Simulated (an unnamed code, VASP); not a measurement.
# Cross-check of Be24H47 (V_H hop (2.3 A)) between VASP and the unnamed code, part 2 of 2

One calculation is typed for both programs; each brings its own data sets. How far apart do they land? The cell is taken from a series of runs on this material, whose earlier steps may have relaxed, scaled, displaced or heated it; both programs get it as it stands.

VASP 6.6.1 and the unnamed code.

So far. Step 2 (VASP: single point, HSE06): The run ends at a pressure of -1.47 GPa, with forces up to 0.18 eV/Å.

In doubt: a hybrid run on one k-point, which bears on gaps, levels and energies.

### 3. The unnamed code: single point, HSE06

Level of this step: the unnamed code beside VASP: Kohn-Sham DFT, plane waves, HSE06 (unnamed code).

The unnamed code runs on its default PAW (the set named soft_2) files.

The same cell, functional and mesh now go to the unnamed code.

input.yaml reads:

```yaml
crystal:
  lattice:
    - [0.0, 8.75735955, 7.53777216]
    - [3.99332615, 0.0, 7.53777216]
    - [3.99332615, 8.75735955, 0.0]
  atoms:
    - { symbol: Be, position: [0.00970765, 0.67798835, 0.42773134] }
    - { symbol: Be, position: [0.3858344, 0.86946907, 0.60630335] }
    - { symbol: Be, position: [0.61662303, 0.13709677, 0.88099952] }
    - { symbol: Be, position: [0.87205134, 0.37975888, 0.12336166] }
    - { symbol: Be, position: [0.12178267, 0.62601369, 0.88549023] }
    - { symbol: Be, position: [0.37669119, 0.87904029, 0.13523395] }
    - { symbol: Be, position: [0.62493067, 0.13116632, 0.3766998] }
    - { symbol: Be, position: [0.87075188, 0.37644479, 0.62908819] }
    - { symbol: Be, position: [0.02492238, 0.47774627, 0.63984343] }
    - { symbol: Be, position: [0.27839232, 0.72166979, 0.88760729] }
    - { symbol: Be, position: [0.52463745, 0.98709406, 0.14330769] }
    - { symbol: Be, position: [0.78150721, 0.22812231, 0.38783583] }
    - { symbol: Be, position: [0.13895736, 0.35709822, 0.02143636] }
    - { symbol: Be, position: [0.42942966, 0.65489347, 0.30851315] }
    - { symbol: Be, position: [0.64137598, 0.86364146, 0.52406728] }
    - { symbol: Be, position: [0.87669141, 0.12125634, 0.78807375] }
    - { symbol: Be, position: [0.11197439, 0.89665346, 0.21518661] }
    - { symbol: Be, position: [0.36212865, 0.14774889, 0.4699948] }
    - { symbol: Be, position: [0.60924226, 0.39542758, 0.72231764] }
    - { symbol: Be, position: [0.85551304, 0.65030625, 0.97315398] }
    - { symbol: Be, position: [0.19501625, 0.78983194, 0.63016783] }
    - { symbol: Be, position: [0.46694111, 0.02983809, 0.86981064] }
    - { symbol: Be, position: [0.71960874, 0.28216472, 0.11398675] }
    - { symbol: Be, position: [0.98474311, 0.5015619, 0.34206807] }
    - { symbol: H, position: [0.16659429, 0.97537491, 0.2629813] }
    - { symbol: H, position: [0.41111997, 0.24377973, 0.50725347] }
    - { symbol: H, position: [0.65938598, 0.5009311, 0.74647015] }
    - { symbol: H, position: [0.91005773, 0.74250497, 1.00600806] }
    - { symbol: H, position: [-0.00519081, 0.85360555, 0.39700207] }
    - { symbol: H, position: [0.26693869, 0.08226069, 0.63889877] }
    - { symbol: H, position: [0.50553441, 0.34824178, 0.90396804] }
    - { symbol: H, position: [0.75114288, 0.59259083, 0.14757036] }
    - { symbol: H, position: [0.24576466, 0.60608166, 0.67451085] }
    - { symbol: H, position: [0.50321738, 0.84830941, 0.92208259] }
    - { symbol: H, position: [0.74761795, 0.10228208, 0.16443488] }
    - { symbol: H, position: [0.99521817, 0.3387711, 0.41439124] }
    - { symbol: H, position: [0.09860239, 0.74214462, 1.00346762] }
    - { symbol: H, position: [0.34461439, 1.00707443, 0.25379554] }
    - { symbol: H, position: [0.60682029, 0.24381747, 0.49099] }
    - { symbol: H, position: [0.84846215, 0.49922214, 0.7403879] }
    - { symbol: H, position: [0.2131028, 0.75819844, 0.47199201] }
    - { symbol: H, position: [0.46909944, 0.0142579, 0.72077987] }
    - { symbol: H, position: [0.7043099, 0.29222561, 0.97424263] }
    - { symbol: H, position: [0.96357783, 0.5271417, 0.2084807] }
    - { symbol: H, position: [0.2139407, 0.29612822, 0.4676336] }
    - { symbol: H, position: [0.46250168, 0.53828285, 0.71699888] }
    - { symbol: H, position: [0.70907804, 0.80502618, 0.96985451] }
    - { symbol: H, position: [0.97347996, 0.05548373, 0.20620124] }
    - { symbol: H, position: [0.02825234, 0.48364971, 0.7853663] }
    - { symbol: H, position: [0.28898296, 0.73333163, 0.02571259] }
    - { symbol: H, position: [0.53745467, 0.98031211, 0.28305289] }
    - { symbol: H, position: [0.78329481, 0.2249528, 0.53712031] }
    - { symbol: H, position: [0.02619581, 0.9778649, 0.79063051] }
    - { symbol: H, position: [0.27174939, 0.20922754, 0.0427655] }
    - { symbol: H, position: [0.81749357, 0.70744334, 0.50653257] }
    - { symbol: H, position: [0.14617676, 0.50196003, 0.26034485] }
    - { symbol: H, position: [0.39423328, 0.75936833, 0.48225336] }
    - { symbol: H, position: [0.63913608, 0.01978468, 0.76413061] }
    - { symbol: H, position: [0.89850556, 0.25719216, 0.00761508] }
    - { symbol: H, position: [0.00064942, 0.65658942, 0.58425837] }
    - { symbol: H, position: [0.24677849, 0.89366992, 0.81777986] }
    - { symbol: H, position: [0.48771537, 0.16949761, 0.09488703] }
    - { symbol: H, position: [0.75181048, 0.4086177, 0.33616061] }
    - { symbol: H, position: [0.24485185, 0.411125, 0.84841622] }
    - { symbol: H, position: [0.50173922, 0.66903368, 0.11697849] }
    - { symbol: H, position: [0.7414045, 0.91784665, 0.34976292] }
    - { symbol: H, position: [0.98263999, 0.16595747, 0.60590449] }
    - { symbol: H, position: [0.08652605, 0.26415464, -0.01169461] }
    - { symbol: H, position: [0.53108994, 0.4504086, 0.30001315] }
    - { symbol: H, position: [0.59725884, 0.75143967, 0.49543502] }
    - { symbol: H, position: [0.82915699, 0.01367385, 0.76292787] }
total_charge: 1
basis:
  ecutwfc: 420
  xc_grid: 2
hamiltonian:
  xc: hse06
kpoints:
  mp_grid: { grid: [1, 1, 1] }
scf:
  occupations: { method: fixed }
  max_iter: 80
output:
  forces: true
  eigenvalues: true
checkpoint:
  write: "../qp1.end.hse06.run"
  compress: false
  write_wavefunctions: false
  write_every: 100000
```

On the command line:

```console
$ dft run input.yaml --threads 4 --pin off --max-ram 7536MiB --backend cpu --events-out ev --progress --plain --runs-dir out
```

Numbers of over 12 decimals in the logs are rounded to 6 here.

The program printed:

```text
exact exchange: scf.exx.singularity resolves to wigner_seitz, which cuts the screened interaction at the faces of the exchange supercell's Wigner-Seitz cell, so that each pair interacts once, at the shortest of its separations (the periodic images that this leaves out come, for a point-like exchange hole, to about 0.045 eV on a filled level). The cut falls within the interaction's reach, and what an exchange supercel [...]
Engine: dft, aarch64-unknown-linux-gnu
Pseudopotentials: kind: paw
Pseudopotential: Be, paw, valence charge 2, recommended cutoff 420 eV (normal), Be.paw
Pseudopotential: H, paw, valence charge 1, recommended cutoff 420 eV (normal), H.paw
Functional definition: HSE06
  parameter a = 0.25
  parameter omega = 0.11/bohr
  exchange = pbe_x - a*pbe_x_sr(omega) + a*exact_x_sr(omega)
  correlation = pbe_c
davidson cushion auto → on  (no smearing: the cushion is to keep the highest requested band from converging to the state above it; pin scf.eigensolver.cushion to override)
Crystal: 71 atoms, lattice volume = 527.207 Å³
Basis set: ecut = 420 eV, 10305 PW (Γ), exchange–correlation on 160×120×144 points (8 copies of the dense FFT grid, shifted against one another)
Bands: 118, of which v1, the nominal top of the filled ones, is band 47 counted from 1 (46 counted from 0)
Symmetry: 1 space group operations
Space group: P1 (ITA 1), of the structure as read, at distance tolerance 8.1e-5 Å
k-points: 1
Non-local potential: Be, projectors of the file, l = 0: 2, l = 1: 2, l = 2: 1
Non-local potential: H, projectors of the file, l = 0: 2, l = 1: 1
PAW form: soft (Blöchl's): semilocal exchange-correlation on the pseudo side does not see the compensation charge
PAW frozen core: Be, regenerated for the run's functional, and the local potential with it (the file was generated under x = pbe(κ = 0.804, μ = 0.219515), c = pbe(β = 0.066725))
PAW one-centre angular grid: Be, 110 points (default); XC on 64 Gauss nodes
PAW one-centre angular grid: H, 110 points (default); XC on 64 Gauss nodes
Initial density: superposition of atomic densities (neutral atoms scaled as one to the charged cell's electrons: chi_scale 0, normalization atom), corrected by the library's trained network
Initial wavefunctions: pseudopotential atomic-orbital guess
Functional: x = pbe(κ = 0.804, μ = 0.219515), c = pbe(β = 0.066725), warm-up for x = pbe(κ = 0.804, μ = 0.219515) + 0.25 (exact − pbe) at short range (hse, ω = 0.207870 Å⁻¹), c = pbe(β = 0.066725); HSE06 as pw.x's `hse` composes it (authors' and Libxc's form: `xc: wpbeh`)
SCF iter   1: F=—  HF=-2975.695824 eV  |F-HF|=—  |Δ(HF+E_count)|=         —  Δρ=3.08e-3  dr2=4.22e-2  ethr=1.77e-3  ⟨swp⟩=8.0  Hψ=716  notcnv=0
preconditioner: auto → none  [insulator: Δε(μ)=5.031 eV  Ē_g=12.129 eV  n_scr=78 (ndim 8)  ℏωp=15.7 eV  f_vac=0.007]
SCF iter   2: F=—  HF=-2975.698805 eV  |F-HF|=—  |Δ(HF+E_count)|=   2.98e-3  Δρ=1.43e-3  dr2=6.86e-3  ethr=4.49e-5  ⟨swp⟩=3.0  Hψ=306  notcnv=0
SCF iter   3: F=-2975.702798 eV  HF=-2975.703087 eV  |F-HF|=2.88e-4  |Δ(HF+E_count)|=   4.28e-3  Δρ=4.13e-4  dr2=1.26e-3  ethr=7.30e-6  ⟨swp⟩=3.0  Hψ=330  notcnv=0
SCF 1 stopped early in 3 iterations: F = -2975.702798 eV  dr2 = 1.26e-3
  greatest PAW one-centre occupation: 0.381 electrons in one spin orbital (limit 2), on the Be atom at site 23 (counted from 0), in its partial waves of l = 0
Initial density: handed on by an earlier stage of this run
Initial wavefunctions: those handed on with the density
Functional: x = pbe(κ = 0.804, μ = 0.219515) + 0.25 (exact − pbe) at short range (hse, ω = 0.207870 Å⁻¹), c = pbe(β = 0.066725); HSE06 as pw.x's `hse` composes it (authors' and Libxc's form: `xc: wpbeh`)
Exchange kernel: α = 0.2500, screened, ω = 0.2079 Å⁻¹, Wigner–Seitz truncation, v(0) = 791.3422 eV·Å³, q-mesh 1×1×1, nearest image of the exchange supercell L = 7.99 Å, pair-density grid 40×30×36, without the augmentation charges, whose exchange is taken in its separable form (sized by the pseudopotential files, 64×48×45 at the most)
Frozen-core exchange: fock
SCF iter   1: F=—  HF=-2981.208856 eV  |F-HF|=—  |Δ(HF+E_count)|=         —  Δρ=2.38e-3  dr2=2.69e-2  ethr=1.34e-5  ⟨swp⟩=7.0  Hψ=585  notcnv=0
preconditioner: auto → none  [insulator: Δε(μ)=6.300 eV  Ē_g=13.805 eV  n_scr=78 (ndim 8)  ℏωp=15.7 eV  f_vac=0.006]
SCF iter   2: F=—  HF=-2981.200317 eV  |F-HF|=—  |Δ(HF+E_count)|=   8.54e-3  Δρ=9.81e-4  dr2=5.13e-3  ethr=1.34e-5  ⟨swp⟩=3.0  Hψ=304  notcnv=0
SCF iter   3: F=—  HF=-2981.220698 eV  |F-HF|=—  |Δ(HF+E_count)|=   2.04e-2  Δρ=3.79e-4  dr2=7.11e-4  ethr=3.06e-6  ⟨swp⟩=4.0  Hψ=356  notcnv=0
iter 4 solved again at ethr=1.49e-8 eV; its pass at ethr=6.82e-7 eV (dr2=1.40e-5 eV) is discarded
SCF iter   4: F=—  HF=-2981.220581 eV  |F-HF|=—  |Δ(HF+E_count)|=   1.16e-4  Δρ=5.81e-5  dr2=4.01e-5  ethr=1.49e-8  ⟨swp⟩=3.0  Hψ=587  notcnv=0
SCF iter   5: F=—  HF=-2981.220773 eV  |F-HF|=—  |Δ(HF+E_count)|=   1.92e-4  Δρ=4.33e-5  dr2=1.29e-5  ethr=1.45e-8  ⟨swp⟩=5.0  Hψ=399  notcnv=0
SCF iter   6: F=-2981.220770 eV  HF=-2981.220770 eV  |F-HF|=3.83e-7  |Δ(HF+E_count)|=   2.81e-6  Δρ=6.17e-6  dr2=1.46e-6  ethr=1.26e-8  ⟨swp⟩=3.0  Hψ=317  notcnv=0
SCF 2 stopped early in 6 iterations: F = -2981.220770 eV  dr2 = 1.46e-6
  Residual-converged pass: ⟨swp⟩=3.0  Hψ=236  notcnv=0  max |occ|·‖R‖ = 1.9e-6 eV (tolerance 6.7e-6 eV)  dr2=1.46e-6  dr2_onsite=3.55e-9  max |Δocc| = 0.0e0
  greatest PAW one-centre occupation: 0.382 electrons in one spin orbital (limit 2), on the H atom at site 68 (counted from 0), in its partial waves of l = 0
hybrid outer 1: dexx = +2.205e-2 eV, tail = 5.04e-6 eV
Exchange kernel: α = 0.2500, screened, ω = 0.2079 Å⁻¹, Wigner–Seitz truncation, v(0) = 791.3422 eV·Å³, q-mesh 1×1×1, nearest image of the exchange supercell L = 7.99 Å, pair-density grid 40×30×36, without the augmentation charges, whose exchange is taken in its separable form (sized by the pseudopotential files, 64×48×45 at the most)
Frozen-core exchange: fock
SCF iter   1: F=—  HF=-2981.220722 eV  |F-HF|=—  |Δ(HF+E_count)|=         —  Δρ=1.36e-5  dr2=7.03e-7  ethr=2.68e-8  ⟨swp⟩=4.0  Hψ=271  notcnv=0
preconditioner: auto → none  [insulator: Δε(μ)=6.317 eV  Ē_g=13.811 eV  n_scr=78 (ndim 8)  ℏωp=15.7 eV  f_vac=0.006]
SCF iter   2: F=—  HF=-2981.220722 eV  |F-HF|=—  |Δ(HF+E_count)|=   2.34e-7  Δρ=5.00e-6  dr2=7.94e-8  ethr=6.58e-10  ⟨swp⟩=4.0  Hψ=288  notcnv=0
SCF iter   3: F=-2981.220722 eV  HF=-2981.220722 eV  |F-HF|=8.98e-9  |Δ(HF+E_count)|=   1.94e-7  Δρ=1.92e-6  dr2=1.48e-8  ethr=4.94e-11  ⟨swp⟩=6.0  Hψ=380  notcnv=0
SCF 3 converged in 3 iterations: F = -2981.220722 eV  dr2 = 1.48e-8
  Residual-converged pass: ⟨swp⟩=2.0  Hψ=179  notcnv=0  max |occ|·‖R‖ = 2.3e-6 eV (tolerance 2.6e-6 eV)  dr2=1.48e-8  dr2_onsite=1.06e-10  max |Δocc| = 0.0e0
hybrid outer 2: dexx = +2.284e-7 eV, tail = 3.00e-8 eV, Δε = 3.84e-4 eV (about 3.00e-5 eV left of the loop's levels), ΔF = 5.05e-4 eV/Å (tail 1.21e-4)
hybrid SCF converged: 2 outer / 9 inner (+3 warm-up), last move |dexx| = 2.28e-7 eV, tail = 3.00e-8 eV
Stability not checked: this state was not tested for a lower state beside it, because the functional holds exact exchange (a hybrid, or Hartree-Fock), whose exchange loop this test does not read (fock_operator; see scf.lower_state_search)
Free energy (F): -2981.220722 eV
Frozen-core exchange: fock
Harris-Foulkes:  -2981.220722 eV  (|F-HF|=8.98e-9)
Internal energy: -2981.220722 eV  (E = F + TS)
E sigma→0 (E₀):  -2981.220722 eV
Fermi energy:    -1.978695 eV
--- Per-component energies (eV) ---
  E_band       = -432.456632
  E_kinetic    = 1130.908583
  E_local      = -1070.812498  (includes V_loc(G=0)·N_el)
  E_nonlocal   = 181.734331
  E_hartree    = 259.887553
  E_xc         = -724.993862
  E_vxc        = -834.677747  (∫ρ·V_xc dr)
  E_exx        = -150.921063  (= α·E_x^exact, valence–valence)
  E_paw        = -1469.048426  (= ΣΔE_a)
  E_vpaw       = -57.478771  (= ΣTr[D̂ρ^β])
  E_aug_tail   = -0.062141  (compensation charges beyond the density's cutoff)
  E_ewald      = -1137.707587
  E_core_change = -0.205612  (= ΣΔE_core)
  E_smearing   = -0.000000  (= −TS)
  E_closure    = 0.000000  (closes the sum)
  E_deformation_potential = 9.030537  (in the stress; not in F)
  Σ components = -2981.220722   (vs F -2981.220722, Δ=0.00e0)
--- Forces (eV/Å), atoms counted from 1 ---
  atom   1  Be     0.03884623     0.04241748     0.10580655
  atom   2  Be     0.07300808     0.03037526     0.00583507
  atom   3  Be     0.01270363     0.00258361     0.00756513
  atom   4  Be    -0.02723596    -0.00569816     0.00465491
  atom   5  Be     0.00073287    -0.00082396     0.00973849
  atom   6  Be     0.02939837    -0.00406539    -0.00341908
  atom   7  Be     0.00954646     0.00823645     0.00237564
  atom   8  Be     0.00602813     0.00481888    -0.00845212
  atom   9  Be     0.04003100     0.05447885     0.01205720
  atom  10  Be     0.03465809     0.01096967     0.00755568
  atom  11  Be     0.05468502     0.02895293     0.01056316
  atom  12  Be     0.05680980     0.02758739     0.00067732
  atom  13  Be    -0.07456483     0.01979067    -0.00575096
  atom  14  Be    -0.04944521    -0.06048181    -0.17048180
  atom  15  Be    -0.00004827    -0.02539178     0.00163576
  atom  16  Be    -0.04412232     0.02632888    -0.00184012
  atom  17  Be     0.04068442     0.01676159     0.03238748
  atom  18  Be     0.05986471    -0.03011389    -0.00042999
  atom  19  Be     0.05535852    -0.04743690    -0.00204626
  atom  20  Be     0.03911660    -0.03391368     0.01257375
  atom  21  Be    -0.07092983    -0.02251881    -0.03165899
  atom  22  Be    -0.06445572    -0.03591288    -0.01266194
  atom  23  Be    -0.07893865    -0.03721546    -0.03451127
  atom  24  Be    -0.07953764    -0.00404214     0.01557596
[...]
atom  64  H      0.16586135    -0.00288036    -0.07214412
  atom  65  H      0.18295986     0.05476360    -0.01895419
  atom  66  H      0.15665534     0.01507441    -0.08922039
  atom  67  H      0.17418654    -0.00060230    -0.04706545
  atom  68  H      0.17617260     0.01300230     0.05313188
  atom  69  H     -0.01843182    -0.09935907     0.12591793
  atom  70  H      0.16840165    -0.03203464     0.04319041
  atom  71  H      0.17189220    -0.02500087     0.06942653
  max |Σ_I F_I| component: 3.43e-5 eV/Å
--- Band table (eV) ---
  k-point 0: bands = [... 43 lower, -2.3788, -2.3028, -2.2155, -1.9787, 4.3381, 4.4339, 4.7593, 5.2319, ... 67 higher]
```

It took 13 s on 4 threads of Arm Neoverse V2, shared host.

### 4. Comparison

Known differences besides the potentials themselves: exact exchange at q = 0 is treated differently, which shows on coarse meshes; VASP keeps PBE cores, the unnamed code makes them for the functional; fixed occupations in the unnamed code, narrow Gaussian smearing in VASP; the cutoff is 420 eV in the unnamed code and 400 eV in VASP (PREC = Accurate, projectors in real space); VASP takes a coarser grid for exact exchange (PRECFOCK = Fast). Total energies have different zeros and are not compared.

Both answers:

```tsv
quantity	unnamed code	VASP	difference
gap on the k mesh (eV)	6.317	6.333	-0.016
```

Forces on 9 of the 71 atoms, those with the largest forces and the largest differences (eV/Å; atoms numbered as in POSCAR):

```tsv
atom	unnamed code x, y, z	VASP x, y, z
Be14	-0.049, -0.060, -0.170	-0.049, -0.059, -0.158
H33	0.180, -0.016, 0.050	0.164, -0.016, 0.046
H36	0.155, -0.026, 0.104	0.141, -0.027, 0.098
H41	-0.027, 0.145, 0.089	-0.023, 0.130, 0.078
H56	0.163, -0.011, -0.066	0.142, -0.010, -0.057
H59	0.177, -0.005, -0.065	0.158, -0.007, -0.061
H60	-0.135, -0.102, -0.083	-0.124, -0.093, -0.075
H65	0.183, 0.055, -0.019	0.167, 0.053, -0.018
H71	0.172, -0.025, 0.069	0.155, -0.022, 0.064
```

The forces differ by 7.7 meV/Å r.m.s., which is 10.3 % of the r.m.s. force of 0.074 eV/Å (both taken over all components). A gap on the mesh is an upper bound, since the band edges may lie between its points. The cell carries a charge of +1 e against a uniform background, so its pressure also hangs on how the neutralising background is counted, and in a defect's cell a gap may be the spacing between its levels.

### 5. What came out

```json
{"r.m.s. force difference (single point, HSE06)": "7.7 meV/Å"}
```

The r.m.s. force difference is 7.7 meV/Å (single point, HSE06), within the 12 meV/Å picked in this series as the mark of a large difference. How closely two codes agree says nothing of how well the functional describes the real material.

[Lines on the potential files, build, host, timing and source positions are cut from VASP's logs without a mark.]

[Logs are printed without paths, hosts, clocks, repeated set-up lines and the standing remarks that a program may print on its own settings, such as how far it seeks lower states.]

[Hosts, paths, dates, database ids (printed as entryN), source tags and the programs' standing remarks are cut or masked in the printed files.]

[VASP runs that did not converge can be left out without a line of their own.]
